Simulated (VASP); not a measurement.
## SrB6: relaxation of cell and atoms with PBEsol

SrB6:

```xyz
7
Lattice="4.1969 0.0000 0.0000 0.0000 4.1969 0.0000 0.0000 0.0000 4.1969" Properties=species:S:1:pos:R:3 pbc="T T T"
Sr    0.0000    0.0000    0.0000
B     2.0984    2.0984    0.8525
B     2.0984    2.0984    3.3443
B     0.8525    2.0984    2.0984
B     3.3443    2.0984    2.0984
B     2.0984    0.8525    2.0984
B     2.0984    3.3443    2.0984
```

* Program: VASP 6.6.1
* Task: relaxation of cell and atoms
* Functional: PBEsol
* Potentials or basis: VASP PAW PBE potentials, release 64 (Sr_sv, B)
* Cutoff: 600 eV
* k mesh: 8 × 8 × 8
* Occupations: gaussian, width 0.01 eV
* Spin: no spin polarisation
* Dipole correction: no
* Further INCAR settings: ALGO = Normal; EDIFF = 1e-06; IBRION = 2; EDIFFG = -0.005; NSW = 70; ISIF = 3

* Relaxed volume: 10.40 Å³/atom
* Relaxed cell: a = 4.176 Å, b = 4.176 Å, c = 4.176 Å, α = 90.00°, β = 90.00°, γ = 90.00°
* Space group after relaxing (to 0.1 Å): Pm-3m (No. 221)
* Energy gained by relaxing: 1.1 meV/atom
* Ionic steps: 5
* Pressure after relaxing: 0.0 GPa
* Band gap on the k mesh: 0.06 eV (least direct gap 0.10 eV)

The path:
```
step  energy change (eV)  largest force (eV/Å)  pressure (GPa)  volume (Å³)
   1              0.0000                0.0117           -2.20        73.92
   2             -0.0060                0.0880            1.05        72.38
   3             -0.0075                0.0645            0.02        72.85
   4             -0.0071                0.1120           -0.03        72.78
   5             -0.0077                0.0009            0.00        72.82
```

Final structure:
```
CELL_PARAMETERS angstrom
4.17599 0.00000 0.00000
0.00000 4.17599 0.00000
0.00000 0.00000 4.17599
ATOMIC_POSITIONS crystal
Sr 0.00000 0.00000 0.00000
B 0.50000 0.50000 0.20279
B 0.50000 0.50000 0.79721
B 0.20279 0.50000 0.50000
B 0.79721 0.50000 0.50000
B 0.50000 0.20279 0.50000
B 0.50000 0.79721 0.50000
```

Levels at points of the mesh, in eV from the valence-band top:
```csv
k point,band 11,band 12,band 13,band 14,band 15,band 16,band 17,band 18
"(0.00, 0.00, 0.00)",-5.22,-0.32,-0.32,-0.32,2.78,2.78,2.78,4.03
"(0.50, 0.00, 0.00)",-2.12,-2.12,-1.66,-0.17,0.06,3.57,3.57,4.50
"(0.50, 0.50, 0.00)",-2.70,-2.70,-1.36,-1.36,3.37,3.37,5.29,5.35
"(0.50, 0.50, 0.50)",-3.78,-0.98,-0.98,-0.98,5.43,5.44,6.82,6.82
```

Run time: 2.1 min on 1 thread of Intel(R) Xeon(R) Platinum 8488C (Sapphire Rapids) (shared host), peak memory 0.24 GiB.

Caveat: the PAW data sets were made with another functional, which shifts forces and pressure a little. A k mesh can miss the band edges.
